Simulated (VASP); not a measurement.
# TePd3 (Cmmm) in VASP: notebook

One crystal, TePd3, is run at these levels: PBEsol; tasks: single point.

Program: VASP 6.6.1. These are calculated values, not measurements. Logs are shortened: lines on timing, memory, paths and dates and some standing lists are left out, and cuts for length are marked.

## Step 1: Starting point

The structure is orthorhombic, space group Cmmm (No. 65). Conventional cell: a = 4.961 Å, b = 4.985 Å, c = 5.695 Å, α = 90.00°, β = 90.00°, γ = 90.00°. Te (site symmetry mmm) has 10 Pd at 2.85 to 2.88 Å as nearest neighbours. Around Pd (site symmetry mm2) lie 6 Pd at 2.83 to 2.87 Å and 4 Te at 2.87 to 2.88 Å. Pd (site symmetry mmm) is surrounded by 2 Te at 2.85 Å and 8 Pd at 2.85 to 2.87 Å.

The cell comes from a database or a generator and needn't be the stable form of this composition.

## Step 2: Single point, PBEsol

INCAR

```
  PREC = Accurate
  ENCUT = 520
  EDIFF = 1E-6
  ISMEAR = 1
  SIGMA = 0.1
  LREAL = False
  LASPH = True
  NELM = 100
  ALGO = Normal
  ISIF = 2
  LWAVE = False
  LCHARG = False
  GGA = PS
  NBANDS = 26
```

KPOINTS

```
regular mesh
0
Gamma
  6 6 4
```

POSCAR

```
TePd3
1.0
    2.4802630000     -2.4924260000      0.0000000000
    2.4802630000      2.4924260000      0.0000000000
    0.0000000000      0.0000000000      5.6953340000
Te Pd
1 3
Direct
    0.0000000000      0.0000000000      0.0000000000
    0.5000000000      0.5000000000      0.7480900000
    0.0000000000      0.0000000000      0.5000000000
    0.5000000000      0.5000000000      0.2519100000
```

Potentials or basis: VASP PAW PBE potentials, release 64 (Te, Pd).

Started as:

```sh
$ cat potpaw_PBE.64/Te/POTCAR potpaw_PBE.64/Pd/POTCAR > POTCAR
$ mpirun -np 1 vasp_std > vasp.out
```

OUTCAR:

```text
PREC = Accurate
   ENCUT = 520
   EDIFF = 1E-6
   ISMEAR = 1
   LREAL = False
   LASPH = True
   NELM = 100
   ISIF = 2
   GGA = PS

 ion  position               nearest neighbor table
   1  0.000  0.000  0.000-   3 2.85   3 2.85   4 2.87   2 2.87   2 2.87   4 2.87   2 2.88   4 2.88
                             2 2.88   4 2.88
   2  0.500  0.500  0.748-   4 2.83   3 2.85   3 2.85   3 2.87   3 2.87   1 2.87   1 2.87   4 2.87
                             1 2.88   1 2.88
   3  0.000  0.000  0.500-   1 2.85   1 2.85   4 2.85   2 2.85   2 2.85   4 2.85   2 2.87   4 2.87
                             2 2.87   4 2.87
   4  0.500  0.500  0.252-   2 2.83   3 2.85   3 2.85   3 2.87   3 2.87   1 2.87   1 2.87   2 2.87
                             1 2.88   1 2.88

  LATTYP: Found a base centered orthorhombic cell.
 ALAT       =     4.9605260000
 B/A-ratio  =     1.0049039154
 C/A-ratio  =     1.1481310651

  Lattice vectors:

 A1 = (   2.4802630000,  -2.4924260000,   0.0000000000)
 A2 = (   2.4802630000,   2.4924260000,   0.0000000000)
 A3 = (   0.0000000000,   0.0000000000,   5.6953340000)

Analysis of symmetry for initial positions (statically):
=====================================================================
 Subroutine PRICEL returns:
 Original cell was already a primitive cell.

 Routine SETGRP: Setting up the symmetry group for a
 base centered orthorhombic supercell.

 Subroutine GETGRP returns: Found  8 space group operations
 (whereof  8 operations were pure point group operations)
 out of a pool of  8 trial point group operations.

The static configuration has the point symmetry D_2h.

Analysis of symmetry for dynamics (positions and initial velocities):
=====================================================================
 Subroutine PRICEL returns:
 Original cell was already a primitive cell.

 Routine SETGRP: Setting up the symmetry group for a
 base centered orthorhombic supercell.

 Subroutine GETGRP returns: Found  8 space group operations
 (whereof  8 operations were pure point group operations)
 out of a pool of  8 trial point group operations.

The dynamic configuration has the point symmetry D_2h.

 Subroutine INISYM returns: Found  8 space group operations
 (whereof  8 operations are pure point group operations),
 and found     1 'primitive' translations

----------------------------------------------------------------------------------------

                                     Primitive cell

  volume of cell :      70.4157

  direct lattice vectors                    reciprocal lattice vectors
     2.480263000 -2.492426000  0.000000000     0.201591525 -0.200607761  0.000000000
     2.480263000  2.492426000  0.000000000     0.201591525  0.200607761  0.000000000
     0.000000000  0.000000000  5.695334000     0.000000000  0.000000000  0.175582328

  length of vectors
     3.516232631  3.516232631  5.695334000     0.284398693  0.284398693  0.175582328

  position of ions in fractional coordinates (direct lattice)
     0.000000000  0.000000000  0.000000000
     0.500000000  0.500000000  0.748090000
     0.000000000  0.000000000  0.500000000
     0.500000000  0.500000000  0.251910000

  ion indices of the primitive-cell ions
   primitive index   ion index
                 1           1
                 2           2
                 3           3
                 4           4

----------------------------------------------------------------------------------------

 KPOINTS: regular mesh

Automatic generation of k-mesh.
 Grid dimensions read from file:
 generate k-points for:    6    6    4

 Generating k-lattice:

  Cartesian coordinates                     Fractional coordinates (reciprocal lattice)
     0.033598587 -0.033434627  0.000000000     0.166666667  0.000000000  0.000000000
     0.033598587  0.033434627  0.000000000     0.000000000  0.166666667  0.000000000
     0.000000000  0.000000000  0.043895582     0.000000000  0.000000000  0.250000000

  Length of vectors
     0.047399782  0.047399782  0.043895582

  Shift w.r.t. Gamma in fractional coordinates (k-lattice)
     0.000000000  0.000000000  0.000000000

 Subroutine IBZKPT returns following result:
 ===========================================

 Found     39 irreducible k-points:

 Following reciprocal coordinates:
            Coordinates               Weight
  0.000000  0.000000  0.000000      1.000000
  0.166667  0.000000  0.000000      4.000000
  0.333333 -0.000000  0.000000      4.000000
  0.500000  0.000000  0.000000      2.000000
  0.166667  0.166667  0.000000      2.000000
  0.333333  0.166667  0.000000      4.000000
[... 16 lines left out ...]
  0.333333  0.333333  0.250000      4.000000
  0.500000  0.333333  0.250000      8.000000
 [... further k-points ...]
   k-points           NKPTS =     39   k-points in BZ     NKDIM =     39   number of bands    NBANDS=     26
   number of dos      NEDOS =    301   number of ions     NIONS =      4
   total plane-waves  NPLWV =  32928
   dimension x,y,z NGX =    28 NGY =   28 NGZ =   42
   dimension x,y,z NGXF=    56 NGYF=   56 NGZF=   84
   ions per type =               1   3
   NGX,Y,Z   is equivalent  to a cutoff of  13.24, 13.24, 12.26 a.u.
   NGXF,Y,Z  is equivalent  to a cutoff of  26.48, 26.48, 24.52 a.u.
 SYSTEM =  unknown system
   PREC   = accura    normal or accurate (medium, high low for compatibility)
   ISTART =      0    job   : 0-new  1-cont  2-samecut
   ICHARG =      2    charge: 1-file 2-atom 10-const
   ISPIN  =      1    spin polarized calculation?
   LNONCOLLINEAR =      F non collinear calculations
   LSORBIT =      F    spin-orbit coupling
   LASPH  =      T    aspherical Exc in radial PAW
   ENCUT  =  520.0 eV  38.22 Ry    6.18 a.u.   6.54  6.54 10.59*2*pi/ulx,y,z
   NELM   =    100;   NELMIN=  2; NELMDL= -5     # of ELM steps
   EDIFF  = 0.1E-05   stopping-criterion for ELM
   LREAL  =      F    real-space projection
   EDIFFG = 0.1E-04   stopping-criterion for IOM
   NSW    =      0    number of steps for IOM
   IBRION =     -1    ionic relax: 0-MD 1-quasi-New 2-CG
   NFREE  =      0    steps in history (QN), initial steepest desc. (CG)
   ISIF   =      2    stress and relaxation
   ISYM   =      2    0-nonsym 1-usesym 2-fastsym
   POTIM  = 0.5000    time-step for ionic-motion
   TEBEG  =    0.0;   TEEND  =   0.0 temperature during run
   PSTRESS=    0.0 pullay stress
   NELECT =      36.0000    total number of electrons
   NUPDOWN=      -1.0000    fix difference up-down
   EMIN   =  10.00;   EMAX   =-10.00  energy-range for DOS
   EFERMI =   0.00;   METHOD = LEGACY
   ISMEAR =     1;   SIGMA  =   0.10  broadening in eV -4-tet -1-fermi 0-gaus
   EFERMI_NEDOS =   21; number of points for ismear=-14 and -15
   IALGO  =     38    algorithm
   IMIX   =      4    mixing-type and parameters
     AMIX     =   0.40;   BMIX     =  1.00
     AMIX_MAG =   1.60;   BMIX_MAG =  1.00
  volume/ion in A,a.u.               =      17.60       118.80
  Fermi-wavevector in a.u.,A,eV,Ry     =   1.309039  2.473725 23.314715  1.713583
  Thomas-Fermi vector in A             =   2.439665
   LORBIT       =      0    0 simple, 1 ext, 2 COOP (PROOUT), +10 PAW based schemes
   GGA     = PS    functional components
   LHFCALC =     F    Hartree Fock is set to
   AEXX    =    0.0000 exact exchange contribution
   IVDW    =     0    specifies the selected vdW correction
   LEPSILON=     F    determine dielectric tensor
   LRPA    =     F    only Hartree local field effects (RPA)
 non-spin polarized calculation
 Methfessel and Paxton  Order N= 1 SIGMA  =   0.10
  energy-cutoff  :      520.00
  volume of cell :       70.42
 maximum number of plane-waves:      1918
 NGX is ok and might be reduce to    28
   NGX = 13   NGY = 13   NGZ = 21

 number of electron      35.9999996 magnetization

 Free energy of the ion-electron system (eV)
  ---------------------------------------------------
  ext. energy  EPLUGINS =         0.00000000
  ---------------------------------------------------
  free energy    TOTEN  =       -22.00954449 eV

  energy without entropy =      -22.00817370  energy(sigma->0) =      -22.00908756

 E-fermi :   9.5211     XC(G=0): -12.3354

 val. band max:        9.5163276089   @ k =   0.3333   0.3333   0.2500
 cond. band min:       9.5227125087   @ k =   0.1667   0.1667   0.0000
 fundamental gap:      0.0063848997
 Fermi energy:         9.5211354977

 k-point     1 :       0.0000    0.0000    0.0000
  band No.  band energies     occupation
      1      -4.0102      2.00000
      2       3.5306      2.00000
      3       4.9535      2.00000
      4       5.2869      2.00000
      5       5.7453      2.00000
      6       5.7498      2.00000
[... 18 lines left out ...]
     25      19.2528      0.00000
     26      19.3930      0.00000

 k-point     2 :       0.1667    0.0000    0.0000
  band No.  band energies     occupation
      1      -3.7752      2.00000
      2       3.8143      2.00000
      3       4.4152      2.00000
      4       5.3442      2.00000
      5       5.5778      2.00000
      6       5.6074      2.00000
[... 18 lines left out ...]
     25      18.3338      0.00000
     26      18.7490      0.00000

 k-point     3 :       0.3333   -0.0000    0.0000
  band No.  band energies     occupation
      1      -3.2043      2.00000
      2       3.1895      2.00000
      3       4.5586      2.00000
      4       5.3645      2.00000
      5       5.5550      2.00000
      6       5.6873      2.00000
[... 18 lines left out ...]
     25      18.4645      0.00000
     26      19.0954      0.00000

 k-point     4 :       0.5000    0.0000    0.0000
  band No.  band energies     occupation
      1      -2.8357      2.00000
      2       2.4733      2.00000
      3       5.2323      2.00000
      4       5.3871      2.00000
      5       5.5688      2.00000
      6       5.8306      2.00000
[... 18 lines left out ...]
     25      18.3362      0.00000
     26      18.4311      0.00000
[... 496 lines left out ...]
      1      -3.4865      2.00000
      2       3.4132      2.00000
      3       4.8162      2.00000
      4       4.8905      2.00000
      5       5.7684      2.00000
      6       5.8046      2.00000
[... 18 lines left out ...]
     25      17.7624      0.00000
     26      18.3016      0.00000

 k-point    23 :       0.3333    0.3333    0.2500
  band No.  band energies     occupation
      1      -2.4540      2.00000
      2       3.8016      2.00000
      3       3.8553      2.00000
      4       4.2050      2.00000
      5       5.6905      2.00000
      6       5.9383      2.00000
[... 18 lines left out ...]
     25      18.0351      0.00000
     26      18.0779      0.00000

 k-point    24 :       0.5000    0.3333    0.2500
  band No.  band energies     occupation
      1      -2.1511      2.00000
      2       3.1864      2.00000
      3       3.9414      2.00000
      4       4.2330      2.00000
      5       5.6673      2.00000
      6       6.2173      2.00000
[... 18 lines left out ...]
     25      16.4651      0.00000
     26      18.1806      0.00000

 [... further k-points ...]
[... 5 lines left out ...]
  --------------------------------------------------------------------------------------
  -------------------------------------------------------------------------------------
  Total       -3.0507053     -3.2171571     -4.4223468      0.0000000      0.0000000      0.0000000
  in kB      -69.4131324    -73.2004331   -100.6222851      0.0000000      0.0000000      0.0000000
  external PRESSURE =     -81.0786169 kB  Pullay stress =       0.0000000 kB

 VOLUME and BASIS-vectors are now :
 -----------------------------------------------------------------------------
  energy-cutoff  :      520.00
  volume of cell :       70.42
      direct lattice vectors                 reciprocal lattice vectors
     2.480263000 -2.492426000  0.000000000     0.201591525 -0.200607761  0.000000000
     2.480263000  2.492426000  0.000000000     0.201591525  0.200607761  0.000000000
     0.000000000  0.000000000  5.695334000     0.000000000  0.000000000  0.175582328

 POSITION                                       TOTAL-FORCE (eV/Angst)
 -----------------------------------------------------------------------------------
      0.00000      0.00000      0.00000        -0.000000     -0.000000      0.000000
      2.48026      0.00000      4.26062         0.000000     -0.000000      0.046762
      0.00000      0.00000      2.84767        -0.000000      0.000000      0.000000
      2.48026      0.00000      1.43471         0.000000     -0.000000     -0.046762
 -----------------------------------------------------------------------------------
    total drift:                                0.000000      0.000000      0.000000

  FREE ENERGIE OF THE ION-ELECTRON SYSTEM (eV)
  ---------------------------------------------------
  free  energy   TOTEN  =       -22.0095444873 eV

  energy  without entropy=      -22.0081737049  energy(sigma->0) =      -22.00908756
```

It took 2 min on 1 thread of AMD EPYC 7R13, shared host; peak memory 0.19 GiB.

Results:

- Free energy: -22.0095 eV
- Pressure: -8.1 GPa
- Largest force: 0.047 eV/Å
- Band gap on the k mesh: none (metal or under the smearing width)

Forces on the atoms (eV/Å):
```
Te   0.000  0.000  0.000
Pd   0.000  0.000  0.047
Pd   0.000  0.000  0.000
Pd   0.000  0.000 -0.047
```

Stress tensor (GPa, compression positive):
```
 -6.94   0.00   0.00
  0.00  -7.32   0.00
  0.00   0.00 -10.06
```

Levels at points of the mesh, in eV from the Fermi level:
```
           k point  band 14  band 15  band 16  band 17  band 18  band 19  band 20  band 21  band 22  band 23
(0.00, 0.00, 0.00)    -1.34    -1.18    -1.18    -0.55     0.13     0.14     0.15     4.15     6.49     7.06
(0.50, 0.00, 0.00)    -1.50    -1.24    -1.07    -0.50    -0.47     0.15     2.09     2.10     4.38     6.95
(0.50, 0.50, 0.00)    -1.50    -1.50    -1.42    -0.95    -0.87     1.00     1.19     5.00     5.24     5.29
(0.00, 0.00, 0.50)    -2.18    -1.55    -1.15    -0.49     1.53     1.57     2.21     2.79     5.48     6.52
(0.50, 0.00, 0.50)    -1.34    -1.15    -0.80    -0.57    -0.55    -0.54     2.15     4.86     6.09     6.86
(0.50, 0.50, 0.50)    -1.51    -1.50    -0.95     0.68     0.69     0.71     1.23     1.27     2.27     4.71
```

Caveat: the PAW data sets were made with another functional, which shifts forces and pressure a little.

## Step 3: Single point, PBEsol

INCAR

```
SYSTEM = TePd3
PREC = Accurate ; ENCUT = 520
EDIFF = 1E-7 ; ISMEAR = 1
SIGMA = 0.1 ; LREAL = .False.
LASPH = .True. ; NELM = 80
ALGO = Normal ; ISIF = 2
LWAVE = .False. ; LCHARG = .True.
GGA = PS ; LELF = .True.
LVHAR = .True. ; NBANDS = 26
```

KPOINTS

```
Automatic mesh
0
Gamma
  6 6 4
  0 0 0
```

POSCAR is that of step 2.

Potentials or basis: VASP PAW PBE potentials, release 64 (Te, Pd).

Started as:

```sh
$ cat potpaw_PBE.64/Te/POTCAR potpaw_PBE.64/Pd/POTCAR > POTCAR
$ mpirun -np 1 vasp_std > vasp.out
```

It took 2.4 min on 1 thread of AMD EPYC 7R13, shared host; peak memory 0.19 GiB.

It converged, with:

* Free energy: -22.0095 eV
* Pressure: -8.1 GPa
* Largest force: 0.048 eV/Å
* Band gap on the k mesh: none (metal or under the smearing width)

Forces on the atoms (eV/Å):
```
Te   0.000  0.000  0.000
Pd   0.000  0.000  0.048
Pd   0.000  0.000  0.000
Pd   0.000  0.000 -0.048
```

Stress tensor (GPa, compression positive):
```
 -6.94   0.00   0.00
  0.00  -7.32   0.00
  0.00   0.00 -10.06
```

Levels at points of the mesh, in eV from the Fermi level:
```csv
k point,band 14,band 15,band 16,band 17,band 18,band 19,band 20,band 21,band 22,band 23
"(0.00, 0.00, 0.00)",-1.34,-1.18,-1.18,-0.55,0.13,0.14,0.15,4.15,6.49,7.06
"(0.50, 0.00, 0.00)",-1.50,-1.24,-1.07,-0.50,-0.47,0.15,2.09,2.10,4.38,6.95
"(0.50, 0.50, 0.00)",-1.50,-1.50,-1.42,-0.95,-0.87,1.00,1.19,5.00,5.24,5.29
"(0.00, 0.00, 0.50)",-2.18,-1.55,-1.15,-0.49,1.53,1.57,2.21,2.79,5.48,6.52
"(0.50, 0.00, 0.50)",-1.34,-1.15,-0.80,-0.57,-0.55,-0.54,2.15,4.86,6.09,6.86
"(0.50, 0.50, 0.50)",-1.51,-1.50,-0.95,0.68,0.69,0.71,1.23,1.27,2.27,4.71
```

Caveat: the PAW data sets were made with another functional, which shifts forces and pressure a little. Spin-orbit coupling is left out, which matters for the levels of Te.
